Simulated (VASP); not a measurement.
**Si2W: the relaxed cell at several levels**

Aim: relax Si2W at several levels and hold each cell against experiment. The levels: PBE, LDA, r2SCAN and PBE + D3(BJ). The start is a cell from a database of measured crystal structures.

Main program and level: VASP 6.6.1; PBE; plane waves and PAW (Si, W), in the first sound run; inputs show where later runs differ.

**Measured values to reproduce.**

“Giant magnetoresistance, Fermi surface topology, Shoenberg effect and vanishing quantum oscillations in type-II Dirac semimetal candidates MoSi2 and WSi2” (2022, arxiv:2202.05362) reports for WSi2, tetragonal MoSi2-type, by powder X-ray diffraction (Czochralski-grown material): lattice constant a 3.21395 Å; lattice constant c 7.83128 Å.

Most raw output is cut from this account.

## 1. Set-up

Before any relaxation, the start is as follows. It takes space group I4/mmm (No. 139, tetragonal). The conventional cell has a = 3.214 Å, b = 3.214 Å, c = 7.830 Å, α = 90.00°, β = 90.00°, γ = 90.00°. Si has 5 Si at 2.59 to 2.63 Å and 5 W at 2.62 Å nearest. Nearest to W lie 10 Si at 2.62 Å. Farther neighbours are not listed.

As a file:

```xyz
3
Lattice="-1.6069 1.6069 3.9150 1.6069 -1.6069 3.9150 1.6069 1.6069 -3.9150" Properties=species:S:1:pos:R:3 pbc="T T T"
Si    0.0000    0.0000    2.6207
Si    0.0000    0.0000    5.2092
W     0.0000    0.0000    0.0000
```

## 2. Relaxation with PBE

Properties are meant for the cell that this level of theory prefers, so cell and atoms are relaxed first (ISIF = 3) until forces and stress are small; EDIFFG sets the threshold. PBE, the usual starting point, adds the gradient of the density.

File INCAR:

```
SYSTEM = Si2W
PREC = Accurate
ENCUT = 520
EDIFF = 1E-06
NELM = 100
ISMEAR = -1
SIGMA = 0.05
LREAL = .FALSE.
ALGO = Normal
GGA = PE
NBANDS = 13
LASPH = .TRUE.
LORBIT = 11
LWAVE = .FALSE.
LCHARG = .FALSE.
KPAR = 2
IBRION = 2
NSW = 60
ISIF = 3
EDIFFG = -0.01
```

File POSCAR:

```
Si2W
1.0
   -1.6069000000      1.6069000000      3.9149500000
    1.6069000000     -1.6069000000      3.9149500000
    1.6069000000      1.6069000000     -3.9149500000
Si W
2 1
Direct
    0.3347000000      0.3347000000      0.0000000000
    0.6653000000      0.6653000000      0.0000000000
    0.0000000000      0.0000000000      0.0000000000
```

File KPOINTS:

```
Automatic mesh
0
Gamma
8 8 8
0 0 0
```

Potentials, in the order of the species: Si and W (PBE family, release 64).

Started as:

```console
mpirun -np 2 vasp_std
```

Run time: 36 s. Hardware: 2 MPI ranks of AMD EPYC 9R45, shared host; peak memory 0.41 GiB.

The data set W keeps the semicore shell frozen, which is cheaper and a little less accurate. The run keeps the 16 symmetry operations of its start, so it cannot find a distortion of lower symmetry.

The steps of the relaxation:

| step | energy less that of the first step (eV) | largest force (eV/Å) | pressure (GPa) | volume (Å³) |
| --- | --- | --- | --- | --- |
| 1 | 0.0000 | 0.0180 | 2.64 | 40.44 |
| 2 | 0.0086 | 0.0840 | -4.50 | 41.75 |
| 3 | -0.0037 | 0.0195 | 0.00 | 40.89 |
| 4 | -0.0038 | 0.0029 | 0.00 | 40.90 |

| conventional cell, symmetrised | before | after | change |
| --- | --- | --- | --- |
| a (Å) | 3.214 | 3.227 | +0.4 % |
| b (Å) | 3.214 | 3.227 | +0.4 % |
| c (Å) | 7.830 | 7.855 | +0.3 % |
| volume (Å³/atom) | 13.48 | 13.63 | +1.2 % |

The relaxed structure:

```
Si W
1.0
    -1.61362    1.61362    3.92728
     1.61362   -1.61362    3.92728
     1.61362    1.61362   -3.92728
Si W
2 1
Cartesian
  0.0000 0.0000 2.6294
  0.0000 0.0000 5.2251
  0.0000 0.0000 0.0000
```

This step gave:

- electrons: 14
- bands: 13
- irreducible k-points: 59
- symmetry operations: 16
- free energy (TOTEN): -24.89 eV
- energy at zero smearing: -24.89 eV
- Fermi energy: 10.29 eV
- pressure: 1.43e-4 GPa
- metallic: yes
- SCF cycles over all ionic steps: 30

It ends with a largest force of 0.003 eV/Å and a pressure of 0.00 GPa. The volume lies +1.2 % from that of the database's start. The conventional cell has a = 3.227 and c = 7.855 Å.

## 3. Relaxation with LDA

This step: LDA; plane waves and PAW (Si, W) (VASP 6.6.1).

LDA, the lowest rung, knows the local density alone.

INCAR, as its differences from that of step 2:

```diff
@@ -9,3 +9,3 @@
 ALGO = Normal
-GGA = PE
+GGA = CA
 NBANDS = 13
```

POSCAR is that of step 2.

KPOINTS is that of step 2.

Started as:

```console
mpirun -np 2 vasp_std
```

Run time: 39 s. Hardware: 2 MPI ranks; peak memory 0.35 GiB; 77 s of CPU time.

The PAW data sets were made with PBE, though LDA sets exist; this is a small mismatch.

The steps of the relaxation:

| step | energy less that of the first step (eV) | largest force (eV/Å) | pressure (GPa) | volume (Å³) |
| --- | --- | --- | --- | --- |
| 1 | 0.0000 | 0.0828 | -4.25 | 40.44 |
| 2 | 0.0284 | 0.1606 | 9.25 | 38.38 |
| 3 | -0.0097 | 0.0067 | -0.05 | 39.73 |
| 4 | -0.0097 | 0.0052 | 0.03 | 39.72 |
| 5 | -0.0097 | 0.0004 | 0.04 | 39.71 |
| 6 | -0.0097 | 0.0023 | 0.04 | 39.71 |

| conventional cell, symmetrised | before | after | change |
| --- | --- | --- | --- |
| a (Å) | 3.214 | 3.194 | -0.6 % |
| b (Å) | 3.214 | 3.194 | -0.6 % |
| c (Å) | 7.830 | 7.787 | -0.5 % |
| volume (Å³/atom) | 13.48 | 13.24 | -1.8 % |

Final coordinates:

```xyz
3
Lattice="-1.5969 1.5969 3.8937 1.5969 -1.5969 3.8937 1.5969 1.5969 -3.8937" Properties=species:S:1:pos:R:3 pbc="T T T"
Si    0.0000    0.0000    2.6079
Si    0.0000    0.0000    5.1794
W     0.0000    0.0000    0.0000
```

This step gave:

```
free energy (TOTEN)             : -27.37 eV
energy at zero smearing         : -27.37 eV
Fermi energy                    : 10.44 eV
pressure                        : 0.03884 GPa
SCF cycles over all ionic steps : 37
```

It ends at 13.24 Å³/atom, -1.8 % from the start, with 0.04 GPa left. The conventional cell has a = 3.194 and c = 7.787 Å.

## 4. Relaxation with r2SCAN

This step: r2SCAN; plane waves and PAW (Si, W) (VASP 6.6.1).

r2SCAN adds the kinetic-energy density, costs more than a GGA and is run with LASPH.

INCAR, as its differences from that of step 3:

```diff
@@ -9,5 +9,5 @@
 ALGO = Normal
-GGA = CA
+METAGGA = R2SCAN
+LASPH = .TRUE.
 NBANDS = 13
-LASPH = .TRUE.
 LORBIT = 11
```

POSCAR is that of step 3.

KPOINTS is that of step 3.

Started as:

```console
mpirun -np 2 vasp_std
```

It took 3.6 min on 2 MPI ranks; peak memory 0.43 GiB.

The PAW data sets were made with PBE, which is usual practice but a small mismatch for other functionals.

Relaxation path:

| step | energy less that of the first step (eV) | largest force (eV/Å) | pressure (GPa) | volume (Å³) |
| --- | --- | --- | --- | --- |
| 1 | 0.0000 | 0.0845 | -1.95 | 40.44 |
| 2 | 0.0069 | 0.0880 | 4.29 | 39.48 |
| 3 | -0.0025 | 0.0276 | 0.08 | 40.11 |
| 4 | -0.0025 | 0.0270 | 0.13 | 40.10 |
| 5 | -0.0025 | 0.0005 | 0.00 | 40.13 |
| 6 | -0.0025 | 0.0067 | 0.02 | 40.13 |
| 7 | -0.0025 | 0.0081 | 0.04 | 40.12 |

| conventional cell, symmetrised | before | after | change |
| --- | --- | --- | --- |
| a (Å) | 3.214 | 3.209 | -0.1 % |
| b (Å) | 3.214 | 3.209 | -0.1 % |
| c (Å) | 7.830 | 7.793 | -0.5 % |
| volume (Å³/atom) | 13.48 | 13.37 | -0.8 % |

Final coordinates:

```xyz
3
Lattice="-1.6045 1.6045 3.8965 1.6045 -1.6045 3.8965 1.6045 1.6045 -3.8965" Properties=species:S:1:pos:R:3 pbc="T T T"
Si    0.0000    0.0000    2.6106
Si    0.0000    0.0000    5.1825
W     0.0000    0.0000    0.0000
```

It ends at 13.37 Å³/atom, -0.8 % from the start, with 0.04 GPa left. The conventional cell has a = 3.209 and c = 7.793 Å.

## 5. Relaxation with PBE + D3(BJ)

This step: PBE with D3(BJ); plane waves and PAW (Si, W) (VASP 6.6.1).

A dispersion term adds the long-range attraction that semilocal functionals lack. D3 with Becke-Johnson damping keeps a finite attraction at short range.

INCAR, as its differences from that of step 4:

```diff
@@ -9,5 +9,6 @@
 ALGO = Normal
-METAGGA = R2SCAN
+GGA = PE
+IVDW = 12
+NBANDS = 13
 LASPH = .TRUE.
-NBANDS = 13
 LORBIT = 11
```

POSCAR is that of step 4.

KPOINTS is that of step 4.

Started as:

```console
mpirun -np 2 vasp_std
```

Run time: 50 s. Hardware: 2 MPI ranks; peak memory 0.42 GiB; 93 s of CPU time.

Dispersion corrections of this kind ignore metallic screening and tend to overbind metals.

The steps of the relaxation:

| step | energy less that of the first step (eV) | largest force (eV/Å) | pressure (GPa) | volume (Å³) |
| --- | --- | --- | --- | --- |
| 1 | 0.0000 | 0.0093 | -4.39 | 40.44 |
| 2 | 0.0279 | 0.1567 | 9.31 | 38.31 |
| 3 | -0.0105 | 0.0586 | -0.02 | 39.69 |
| 4 | -0.0105 | 0.0593 | 0.05 | 39.67 |
| 5 | -0.0107 | 0.0056 | 0.06 | 39.66 |
| 6 | -0.0108 | 0.0151 | 0.07 | 39.66 |
| 7 | -0.0108 | 0.0037 | -0.09 | 39.69 |

| conventional cell, symmetrised | before | after | change |
| --- | --- | --- | --- |
| a (Å) | 3.214 | 3.192 | -0.7 % |
| b (Å) | 3.214 | 3.192 | -0.7 % |
| c (Å) | 7.830 | 7.789 | -0.5 % |
| volume (Å³/atom) | 13.48 | 13.23 | -1.9 % |

The relaxed structure:

```cif
data_structure
_symmetry_space_group_name_H-M 'P 1'
_symmetry_Int_Tables_number 1
_cell_length_a 4.5014
_cell_length_b 4.5014
_cell_length_c 4.5014
_cell_angle_alpha 138.466
_cell_angle_beta 138.466
_cell_angle_gamma 60.190
_cell_volume 39.69
loop_
_atom_site_label
_atom_site_type_symbol
_atom_site_fract_x
_atom_site_fract_y
_atom_site_fract_z
_atom_site_occupancy
Si1 Si 0.33432 0.33432 0.00000 1
Si2 Si 0.66568 0.66568 0.00000 1
W3 W 0.00000 0.00000 0.00000 1
```

It ends at 13.23 Å³/atom, -1.9 % from the start, with -0.09 GPa left. The conventional cell has a = 3.192 and c = 7.789 Å. Against plain PBE, the dispersion term moves a by -1.1 % and c by -0.8 %.

## 6. The cells as a table

This step: relaxed cells at several levels; plane waves and PAW (VASP 6.6.1).

Derived from the runs above.

Lengths are those of the conventional cell; cost is the wall time of each run, as given at its step, times its ranks, without the set-up around it. Results by level, by row:

| level | volume (Å³/atom) | change from the start (%) | a (Å) | c (Å) | cost (core minutes) |
| --- | --- | --- | --- | --- | --- |
| PBE | 13.63 | 1.2 | 3.227 | 7.855 | 1.2 |
| LDA | 13.24 | -1.8 | 3.194 | 7.787 | 1.3 |
| r2SCAN | 13.37 | -0.8 | 3.209 | 7.793 | 7.13 |
| PBE + D3(BJ) | 13.23 | -1.9 | 3.192 | 7.789 | 1.67 |

## 7. Results

```
volume, PBE          : 13.63 Å³/atom
volume, LDA          : 13.24 Å³/atom
volume, r2SCAN       : 13.37 Å³/atom
volume, PBE + D3(BJ) : 13.23 Å³/atom
```

In words: For Si2W the levels give volumes between 13.23 Å³/atom (PBE + D3(BJ)) and 13.63 Å³/atom (PBE), a spread of 3.1 %, while the cost of the finished runs spans a factor of 5.9. Within 1 % of experiment on every length: PBE, LDA, r2SCAN and PBE + D3(BJ). The nearest, PBE, is among the cheap ones. Thermal and zero-point expansion, often some tenths of a per cent in length, bear on this order: with the measured lengths lowered by an assumed 0.4 % the nearest becomes LDA. The costs hold the number of ionic steps as well as the price of the functional. Adding D3(BJ) to PBE changes the volume by -3.0 % (a by -1.1 % and c by -0.8 %). Pairwise corrections of the D and TS kind ignore the screening in a metal, so they may overbind here. Within 0.02 Å all end in space group I4/mmm; the runs can't lower the symmetry of the start. Spin-orbit coupling is left out. Each is a single relaxation on the plane waves of the start cell, so larger changes of volume carry a basis-set error that was not tested here.

Computed beside measured:

| quantity | measured | PBE | LDA | r2SCAN | PBE + D3(BJ) |
| --- | --- | --- | --- | --- | --- |
| lattice constant a (Å) | 3.21395 | 3.227 (+0.4 %) | 3.194 (-0.6 %) | 3.209 (-0.2 %) | 3.192 (-0.7 %) |
| lattice constant c (Å) | 7.83128 | 7.855 (+0.3 %) | 7.787 (-0.6 %) | 7.793 (-0.5 %) | 7.789 (-0.5 %) |

Measured values from arxiv:2202.05362 (2022).

How well it matches: For the lattice constant a, of the levels listed nearest comes r2SCAN (-0.2 %, good agreement) and farthest PBE + D3(BJ) (-0.7 %, good agreement). For the lattice constant c, of the levels listed nearest comes PBE (+0.3 %, good agreement) and farthest LDA (-0.6 %, good agreement). The grades are ours: good and fair within 0.7 and 1.5 % for the lattice constant a and 0.8 and 2 % for the lattice constant c. For lattice constants the calculation has a static lattice, without zero-point motion or thermal expansion.

[Lines on the potential files, build, host, timing and source positions are cut from VASP's logs without a mark.]

[Logs are printed without paths, hosts, clocks, repeated set-up lines and the standing remarks that a program may print on its own settings, such as how far it seeks lower states.]

[Hosts, paths, dates, database ids (printed as entryN), source tags and the programs' standing remarks are cut or masked in the printed files.]

[A measured line is paired with the nearest computed mode of its activity, which favours agreement.]

[In band tables of VASP the shares of atoms and orbitals are scaled to a sum of 1 inside the atoms' spheres.]
